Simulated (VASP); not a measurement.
# TaAl3 (I4/mmm) in VASP: further runs

Runs on TaAl3. Level: PBEsol. Tasks: single point.

Program: VASP 6.6.1. These are calculated values, not measurements. Logs are shortened: lines on timing, memory, paths and dates and some standing lists are left out, and cuts for length are marked.

**1. The cell of the first run**

The structure is tetragonal, space group I4/mmm (No. 139). The conventional cell has a = 3.811 Å, b = 3.811 Å, c = 8.128 Å, α = 90.00°, β = 90.00°, γ = 90.00°. Ta (site symmetry 4/mmm) has 12 Al at 2.69 to 2.79 Å within 3.6 Å. Al (site symmetry 4/mmm) has 4 Ta at 2.69 Å and 8 Al at 2.79 Å within 3.6 Å. Al (site symmetry -4m2) has 8 Al at 2.69 to 2.79 Å and 4 Ta at 2.79 Å within 3.6 Å.

**2. Single point, PBEsol (14.75 Å³/atom)**

INCAR

```
SYSTEM = TaAl3
PREC = Accurate
ENCUT = 520
EDIFF = 1E-7
ISMEAR = 0
SIGMA = 0.15
LREAL = .False.
LASPH = .True.
NELM = 100
ALGO = Fast
ISIF = 2
LWAVE = .False.
LCHARG = .False.
GGA = PS
NBANDS = 18
```

KPOINTS

```
regular mesh
0
Gamma
  16 16 16
  0 0 0
```

POSCAR

```
TaAl3
1.0
   -1.9052693260      1.9052693260      4.0641299993
    1.9052693260     -1.9052693260      4.0641299993
    1.9052693260      1.9052693260     -4.0641299993
Ta Al
1 3
Direct
    0.5000000000      0.5000000000      0.0000000000
    0.0000000000      0.0000000000      0.0000000000
    0.7500000000      0.2500000000      0.5000000000
    0.2500000000      0.7500000000      0.5000000000
```

Potentials or basis: VASP PAW PBE potentials, release 64 (Ta_pv, Al).

The run is started by

```sh
$ cat potpaw_PBE.64/Ta_pv/POTCAR potpaw_PBE.64/Al/POTCAR > POTCAR
$ mpirun -np 1 vasp_std > vasp.out
```

OUTCAR:

```text
SYSTEM = TaAl3
   PREC = Accurate
   ENCUT = 520
   EDIFF = 1E-7
   ISMEAR = 0
   LREAL = .False.
   LASPH = .True.
   NELM = 100
   ISIF = 2
   GGA = PS

 ion  position               nearest neighbor table
   1  0.500  0.500  0.000-   2 2.69   2 2.69   2 2.69   2 2.69   4 2.79   3 2.79   4 2.79   3 2.79
                             4 2.79   4 2.79   3 2.79   3 2.79
   2  0.000  0.000  0.000-   1 2.69   1 2.69   1 2.69   1 2.69   4 2.79   3 2.79   4 2.79   4 2.79
                             3 2.79   3 2.79   4 2.79   3 2.79
   3  0.750  0.250  0.500-   4 2.69   4 2.69   4 2.69   4 2.69   2 2.79   1 2.79   2 2.79   2 2.79
                             1 2.79   1 2.79   2 2.79   1 2.79
   4  0.250  0.750  0.500-   3 2.69   3 2.69   3 2.69   3 2.69   2 2.79   1 2.79   2 2.79   1 2.79
                             2 2.79   2 2.79   1 2.79   1 2.79

  LATTYP: Found a body centered tetragonal cell.
 ALAT       =     3.8105386520
 C/A-ratio  =     2.1331000000

  Lattice vectors:

 A1 = (  -1.9052693260,   1.9052693260,   4.0641299993)
 A2 = (   1.9052693260,  -1.9052693260,   4.0641299993)
 A3 = (   1.9052693260,   1.9052693260,  -4.0641299993)

Analysis of symmetry for initial positions (statically):
=====================================================================
 Subroutine PRICEL returns:
 Original cell was already a primitive cell.

 Routine SETGRP: Setting up the symmetry group for a
 body centered tetragonal supercell.

 Subroutine GETGRP returns: Found 16 space group operations
 (whereof 16 operations were pure point group operations)
 out of a pool of 16 trial point group operations.

The static configuration has the point symmetry D_4h.

Analysis of symmetry for dynamics (positions and initial velocities):
=====================================================================
 Subroutine PRICEL returns:
 Original cell was already a primitive cell.

 Routine SETGRP: Setting up the symmetry group for a
 body centered tetragonal supercell.

 Subroutine GETGRP returns: Found 16 space group operations
 (whereof 16 operations were pure point group operations)
 out of a pool of 16 trial point group operations.

The dynamic configuration has the point symmetry D_4h.

 Subroutine INISYM returns: Found 16 space group operations
 (whereof 16 operations are pure point group operations),
 and found     1 'primitive' translations

----------------------------------------------------------------------------------------

                                     Primitive cell

  volume of cell :      59.0120

  direct lattice vectors                    reciprocal lattice vectors
    -1.905269326  1.905269326  4.064129999     0.000000000  0.262430090  0.123027561
     1.905269326 -1.905269326  4.064129999     0.262430090  0.000000000  0.123027561
     1.905269326  1.905269326 -4.064129999     0.262430090  0.262430090  0.000000000

  length of vectors
     4.876192681  4.876192681  4.876192681     0.289836734  0.289836734  0.371132192

  position of ions in fractional coordinates (direct lattice)
     0.500000000  0.500000000  0.000000000
     0.000000000  0.000000000  0.000000000
     0.750000000  0.250000000  0.500000000
     0.250000000  0.750000000  0.500000000

  ion indices of the primitive-cell ions
   primitive index   ion index
                 1           1
                 2           2
                 3           3
                 4           4

----------------------------------------------------------------------------------------

 KPOINTS: regular mesh

Automatic generation of k-mesh.
 Grid dimensions read from file:
 generate k-points for:   16   16   16

 Generating k-lattice:

  Cartesian coordinates                     Fractional coordinates (reciprocal lattice)
     0.000000000  0.016401881  0.007689223     0.062500000 -0.000000000  0.000000000
     0.016401881  0.000000000  0.007689223    -0.000000000  0.062500000  0.000000000
     0.016401881  0.016401881  0.000000000     0.000000000  0.000000000  0.062500000

  Length of vectors
     0.018114796  0.018114796  0.023195762

  Shift w.r.t. Gamma in fractional coordinates (k-lattice)
     0.000000000  0.000000000  0.000000000

 Subroutine IBZKPT returns following result:
 ===========================================

 Found    349 irreducible k-points:

 Following reciprocal coordinates:
            Coordinates               Weight
  0.000000  0.000000  0.000000      1.000000
  0.062500  0.000000 -0.000000      8.000000
  0.125000  0.000000 -0.000000      8.000000
  0.187500  0.000000 -0.000000      8.000000
  0.250000  0.000000 -0.000000      8.000000
  0.312500 -0.000000  0.000000      8.000000
[... 16 lines left out ...]
 -0.125000  0.062500  0.000000     16.000000
 -0.062500  0.062500  0.000000      4.000000
 [... further k-points ...]
   k-points           NKPTS =    349   k-points in BZ     NKDIM =    349   number of bands    NBANDS=     18
   number of dos      NEDOS =    301   number of ions     NIONS =      4
   total plane-waves  NPLWV =  46656
   dimension x,y,z NGX =    36 NGY =   36 NGZ =   36
   dimension x,y,z NGXF=    72 NGYF=   72 NGZF=   72
   ions per type =               1   3
   NGX,Y,Z   is equivalent  to a cutoff of  12.27, 12.27, 12.27 a.u.
   NGXF,Y,Z  is equivalent  to a cutoff of  24.55, 24.55, 24.55 a.u.
 SYSTEM =  TaAl3
   PREC   = accura    normal or accurate (medium, high low for compatibility)
   ISTART =      0    job   : 0-new  1-cont  2-samecut
   ICHARG =      2    charge: 1-file 2-atom 10-const
   ISPIN  =      1    spin polarized calculation?
   LNONCOLLINEAR =      F non collinear calculations
   LSORBIT =      F    spin-orbit coupling
   LASPH  =      T    aspherical Exc in radial PAW
   ENCUT  =  520.0 eV  38.22 Ry    6.18 a.u.   9.07  9.07  9.07*2*pi/ulx,y,z
   NELM   =    100;   NELMIN=  2; NELMDL= -5     # of ELM steps
   EDIFF  = 0.1E-06   stopping-criterion for ELM
   LREAL  =      F    real-space projection
   EDIFFG = 0.1E-05   stopping-criterion for IOM
   NSW    =      0    number of steps for IOM
   IBRION =     -1    ionic relax: 0-MD 1-quasi-New 2-CG
   NFREE  =      0    steps in history (QN), initial steepest desc. (CG)
   ISIF   =      2    stress and relaxation
   ISYM   =      2    0-nonsym 1-usesym 2-fastsym
   POTIM  = 0.5000    time-step for ionic-motion
   TEBEG  =    0.0;   TEEND  =   0.0 temperature during run
   PSTRESS=    0.0 pullay stress
   NELECT =      20.0000    total number of electrons
   NUPDOWN=      -1.0000    fix difference up-down
   EMIN   =  10.00;   EMAX   =-10.00  energy-range for DOS
   EFERMI =   0.00;   METHOD = LEGACY
   ISMEAR =     0;   SIGMA  =   0.15  broadening in eV -4-tet -1-fermi 0-gaus
   EFERMI_NEDOS =   21; number of points for ismear=-14 and -15
   IALGO  =     68    algorithm
   IMIX   =      4    mixing-type and parameters
     AMIX     =   0.40;   BMIX     =  1.00
     AMIX_MAG =   1.60;   BMIX_MAG =  1.00
  volume/ion in A,a.u.               =      14.75        99.56
  Fermi-wavevector in a.u.,A,eV,Ry     =   1.141400  2.156934 17.725603  1.302795
  Thomas-Fermi vector in A             =   2.278101
   LORBIT       =      0    0 simple, 1 ext, 2 COOP (PROOUT), +10 PAW based schemes
   GGA     = PS    functional components
   LHFCALC =     F    Hartree Fock is set to
   AEXX    =    0.0000 exact exchange contribution
   IVDW    =     0    specifies the selected vdW correction
   LEPSILON=     F    determine dielectric tensor
   LRPA    =     F    only Hartree local field effects (RPA)
 non-spin polarized calculation
 RMM-DIIS sequential band-by-band and
 Gauss-broadening in eV      SIGMA  =   0.15
  energy-cutoff  :      520.00
  volume of cell :       59.01
 maximum number of plane-waves:      1606
   NGX = 19   NGY = 19   NGZ = 19

 number of electron      19.9999999 magnetization

 Free energy of the ion-electron system (eV)
  ---------------------------------------------------
  ext. energy  EPLUGINS =         0.00000000
  ---------------------------------------------------
  free energy    TOTEN  =       -25.96412065 eV

  energy without entropy =      -25.95764819  energy(sigma->0) =      -25.96088442

 E-fermi :   8.5964     XC(G=0): -11.4813

 val. band max:        8.5958221867   @ k =  -0.2500  -0.3125   0.2500
 cond. band min:       8.6060976819   @ k =  -0.3750  -0.4375   0.3750
 fundamental gap:      0.0102754952
 Fermi energy:         8.5964271721

 k-point     1 :       0.0000    0.0000    0.0000
  band No.  band energies     occupation
      1     -25.4494      2.00000
      2     -25.4494      2.00000
      3     -25.2334      2.00000
      4      -2.6829      2.00000
      5       4.8024      2.00000
      6       5.4853      2.00000
[... 10 lines left out ...]
     17      14.1127      0.00000
     18      15.2527      0.00000

 k-point     2 :       0.0625    0.0000   -0.0000
  band No.  band energies     occupation
      1     -25.4515      2.00000
      2     -25.4492      2.00000
      3     -25.2334      2.00000
      4      -2.6267      2.00000
      5       4.6954      2.00000
      6       5.4534      2.00000
[... 10 lines left out ...]
     17      14.2849      0.00000
     18      15.2819      0.00000

 k-point     3 :       0.1250    0.0000   -0.0000
  band No.  band energies     occupation
      1     -25.4578      2.00000
      2     -25.4488      2.00000
      3     -25.2333      2.00000
      4      -2.4592      2.00000
      5       4.3934      2.00000
      6       5.1954      2.00000
[... 10 lines left out ...]
     17      14.6809      0.00000
     18      15.4923      0.00000

 k-point     4 :       0.1875    0.0000   -0.0000
  band No.  band energies     occupation
      1     -25.4671      2.00000
      2     -25.4483      2.00000
      3     -25.2331      2.00000
      4      -2.1836      2.00000
      5       3.9431      2.00000
      6       4.8332      2.00000
[... 375 lines left out ...]
      4      -2.1879      2.00000
      5       4.1921      2.00000
      6       4.9875      2.00000
[... 10 lines left out ...]
     17      14.3969      0.00000
     18      15.5836      0.00000

 k-point    23 :      -0.1250    0.0625    0.0000
  band No.  band energies     occupation
      1     -25.4576      2.00000
      2     -25.4510      2.00000
      3     -25.2329      2.00000
      4      -2.4436      2.00000
      5       4.7230      2.00000
      6       5.1977      2.00000
[... 10 lines left out ...]
     17      14.6077      0.00000
     18      15.2100      0.00000

 k-point    24 :      -0.0625    0.0625    0.0000
  band No.  band energies     occupation
      1     -25.4516      2.00000
      2     -25.4512      2.00000
      3     -25.2331      2.00000
      4      -2.5908      2.00000
      5       4.8837      2.00000
      6       5.4256      2.00000
[... 10 lines left out ...]
     17      14.3192      0.00000
     18      15.2524      0.00000

 [... further k-points ...]

------------------------ aborting loop because EDIFF is reached ----------------------------------------

  FORCE on cell =-STRESS in cart. coord.  units (eV):
  Direction    XX          YY          ZZ          XY          YZ          ZX
  --------------------------------------------------------------------------------------
  -------------------------------------------------------------------------------------
  Total        1.9813687      1.9813687      5.6828658      0.0000000      0.0000000     -0.0000000
  in kB       53.7942129     53.7942129    154.2899546      0.0000000      0.0000000     -0.0000000
  external PRESSURE =      87.2927935 kB  Pullay stress =       0.0000000 kB

 VOLUME and BASIS-vectors are now :
 -----------------------------------------------------------------------------
  energy-cutoff  :      520.00
  volume of cell :       59.01
      direct lattice vectors                 reciprocal lattice vectors
    -1.905269326  1.905269326  4.064129999     0.000000000  0.262430090  0.123027561
     1.905269326 -1.905269326  4.064129999     0.262430090  0.000000000  0.123027561
     1.905269326  1.905269326 -4.064129999     0.262430090  0.262430090  0.000000000

 POSITION                                       TOTAL-FORCE (eV/Angst)
 -----------------------------------------------------------------------------------
      0.00000      0.00000      4.06413        -0.000000      0.000000      0.000000
      0.00000      0.00000      0.00000        -0.000000      0.000000      0.000000
      0.00000      1.90527      2.03206        -0.000000      0.000000     -0.000000
      1.90527      0.00000      2.03206         0.000000     -0.000000     -0.000000
 -----------------------------------------------------------------------------------
    total drift:                               -0.000000      0.000000      0.000000

  FREE ENERGIE OF THE ION-ELECTRON SYSTEM (eV)
  ---------------------------------------------------
  free  energy   TOTEN  =       -25.9641206533 eV

  energy  without entropy=      -25.9576481878  energy(sigma->0) =      -25.96088442
```

Wall time 13 min (1 thread of AMD EPYC 7R43 (Zen 3), shared host); peak memory 0.45 GiB.

Results:

```
Free energy            : -25.9641 eV
Pressure               : 8.7 GPa
Band gap on the k mesh : zero (bands 10 and 11 overlap by 0.39 eV)
```

Stress tensor (GPa, compression positive):
```
 5.38  0.00  0.00
 0.00  5.38  0.00
 0.00  0.00 15.43
```

Levels at points of the mesh, in eV from the Fermi level:
| k point | band 8 | band 9 | band 10 | band 11 | band 12 | band 13 |
| --- | --- | --- | --- | --- | --- | --- |
| (0.00, 0.00, 0.00) | -2.48 | -2.48 | 0.09 | 1.26 | 1.26 | 1.95 |
| (0.50, 0.00, 0.00) | -2.46 | -1.26 | -0.41 | 1.55 | 1.60 | 2.44 |
| (0.50, 0.50, 0.00) | -3.38 | -3.15 | -2.11 | 1.14 | 2.09 | 2.93 |
| (0.50, 0.50, 0.50) | -1.54 | -1.34 | -0.06 | -0.06 | 0.37 | 3.24 |

Caveat: the stress differs along the axes, from 5 to 15 GPa; the PAW data sets were made with another functional, which shifts forces and pressure a little; spin-orbit coupling is left out, which moves the levels of the heavy elements.

**3. Single point, PBEsol (14.75 Å³/atom)**

INCAR

```
  PREC = Accurate
  ENCUT = 520
  EDIFF = 1E-6
  ISMEAR = 0
  SIGMA = 0.15
  LREAL = F
  LASPH = T
  NELM = 60
  ALGO = Fast
  ISIF = 2
  LWAVE = F
  LCHARG = F
  GGA = PS
  NBANDS = 18
```

KPOINTS

```
Automatic mesh
0
Gamma
  16 16 16
```

POSCAR

```
TaAl3
1.0
   -1.9569917524      1.9569917524      3.8521425653
    1.9569917524     -1.9569917524      3.8521425653
    1.9569917524      1.9569917524     -3.8521425653
Ta Al
1 3
Direct
    0.5000000000      0.5000000000      0.0000000000
    0.0000000000      0.0000000000      0.0000000000
    0.7500000000      0.2500000000      0.5000000000
    0.2500000000      0.7500000000      0.5000000000
```

Potentials or basis: VASP PAW PBE potentials, release 64 (Ta_pv, Al).

The run is started by

```sh
$ cat potpaw_PBE.64/Ta_pv/POTCAR potpaw_PBE.64/Al/POTCAR > POTCAR
$ mpirun -np 1 vasp_std > vasp.out
```

OUTCAR:

```text
PREC = Accurate
   ENCUT = 520
   EDIFF = 1E-6
   ISMEAR = 0
   LREAL = F
   LASPH = T
   NELM = 60
   ISIF = 2
   GGA = PS

 ion  position               nearest neighbor table
   1  0.500  0.500  0.000-   4 2.75   3 2.75   3 2.75   4 2.75   3 2.75   4 2.75   4 2.75   3 2.75
                             2 2.77   2 2.77   2 2.77   2 2.77
   2  0.000  0.000  0.000-   3 2.75   4 2.75   3 2.75   4 2.75   3 2.75   4 2.75   3 2.75   4 2.75
                             1 2.77   1 2.77   1 2.77   1 2.77
   3  0.750  0.250  0.500-   1 2.75   2 2.75   1 2.75   2 2.75   1 2.75   2 2.75   1 2.75   2 2.75
[... 710 lines left out ...]
  --------------------------------------------------------------------------------------
  -------------------------------------------------------------------------------------
  Total        0.2924282      0.2924282     10.2146747      0.0000000      0.0000000     -0.0000000
  in kB        7.9394331      7.9394331    277.3286836      0.0000000      0.0000000     -0.0000000
  external PRESSURE =      97.7358500 kB  Pullay stress =       0.0000000 kB

 VOLUME and BASIS-vectors are now :
 -----------------------------------------------------------------------------
  energy-cutoff  :      520.00
  volume of cell :       59.01
      direct lattice vectors                 reciprocal lattice vectors
    -1.956991752  1.956991752  3.852142565     0.000000000  0.255494178  0.129797896
     1.956991752 -1.956991752  3.852142565     0.255494178  0.000000000  0.129797896
     1.956991752  1.956991752 -3.852142565     0.255494178  0.255494178  0.000000000

 POSITION                                       TOTAL-FORCE (eV/Angst)
 -----------------------------------------------------------------------------------
      0.00000      0.00000      3.85214         0.000000      0.000000     -0.000000
      0.00000      0.00000      0.00000         0.000000      0.000000     -0.000000
      0.00000      1.95699      1.92607        -0.000000      0.000000      0.000000
      1.95699      0.00000      1.92607         0.000000     -0.000000     -0.000000
 -----------------------------------------------------------------------------------
    total drift:                               -0.000000      0.000000      0.000000

  FREE ENERGIE OF THE ION-ELECTRON SYSTEM (eV)
  ---------------------------------------------------
  free  energy   TOTEN  =       -25.5889833119 eV

  energy  without entropy=      -25.5810429856  energy(sigma->0) =      -25.58501315
```

OSZICAR:

```text
N       E                     dE             d eps       ncg     rms          rms(c)
DAV:   1     0.846426513143E+02    0.84643E+02   -0.94454E+03 12668   0.973E+02
DAV:   2    -0.236507687670E+02   -0.10829E+03   -0.10560E+03 15462   0.235E+02
DAV:   3    -0.263067044675E+02   -0.26559E+01   -0.26152E+01 16308   0.326E+01
DAV:   4    -0.263317104672E+02   -0.25006E-01   -0.24989E-01 15600   0.349E+00
DAV:   5    -0.263321553350E+02   -0.44487E-03   -0.44485E-03 15900   0.472E-01    0.159E+01
RMM:   6    -0.256975238365E+02    0.63463E+00   -0.12500E+00 13597   0.589E+00    0.725E+00
RMM:   7    -0.256085301233E+02    0.88994E-01   -0.21940E-01 15762   0.260E+00    0.262E+00
RMM:   8    -0.255890726206E+02    0.19458E-01   -0.30196E-02 15433   0.105E+00    0.246E-01
RMM:   9    -0.255892290343E+02   -0.15641E-03   -0.65827E-03 16620   0.406E-01    0.166E-01
RMM:  10    -0.255889606954E+02    0.26834E-03   -0.11452E-03 15091   0.213E-01    0.102E-01
RMM:  11    -0.255889976062E+02   -0.36911E-04   -0.28766E-04 16499   0.101E-01    0.306E-02
RMM:  12    -0.255889825984E+02    0.15008E-04   -0.75080E-05 15151   0.487E-02    0.197E-02
RMM:  13    -0.255889832051E+02   -0.60670E-06   -0.22655E-05 15136   0.269E-02    0.118E-02
RMM:  14    -0.255889833119E+02   -0.10681E-06   -0.32111E-06 12794   0.108E-02
   1 F= -.25588983E+02 E0= -.25585013E+02  d E =-.794033E-02
```

stdout:

```text
POSCAR found type information on POSCAR TaAl
 POSCAR found :  2 types and       4 ions
 scaLAPACK will be used
 -----------------------------------------------------------------------------
|                                                                             |
|                                                                             |
|     You enforced a specific xc type in the INCAR file but a different       |
|     I HOPE YOU KNOW WHAT YOU ARE DOING!                                     |
|                                                                             |
 -----------------------------------------------------------------------------

 LDA part: xc-table for (Slater+PW92), standard interpolation
 POSCAR, INCAR and KPOINTS ok, starting setup
 FFT: planning ... GRIDC
 FFT: planning ... GRID_SOFT
 FFT: planning ... GRID
 WAVECAR not read
 entering main loop
```

Run time: 11 min. Hardware: 1 thread of AMD EPYC 7R43 (Zen 3), shared host; peak memory 0.44 GiB.

What came out:

| Item | Value |
| --- | --- |
| Free energy | -25.5890 eV |
| Pressure | 9.8 GPa |
| Band gap on the k mesh | zero (bands 10 and 11 overlap by 0.34 eV) |

Stress tensor (GPa, compression positive):
```
 0.79  0.00  0.00
 0.00  0.79  0.00
 0.00  0.00 27.73
```

Caveat: the stress differs along the axes, from 1 to 28 GPa; the PAW data sets were made with another functional, which shifts forces and pressure a little; spin-orbit coupling is left out, which moves the levels of the heavy elements.

(Continued in part 2 of 2.)
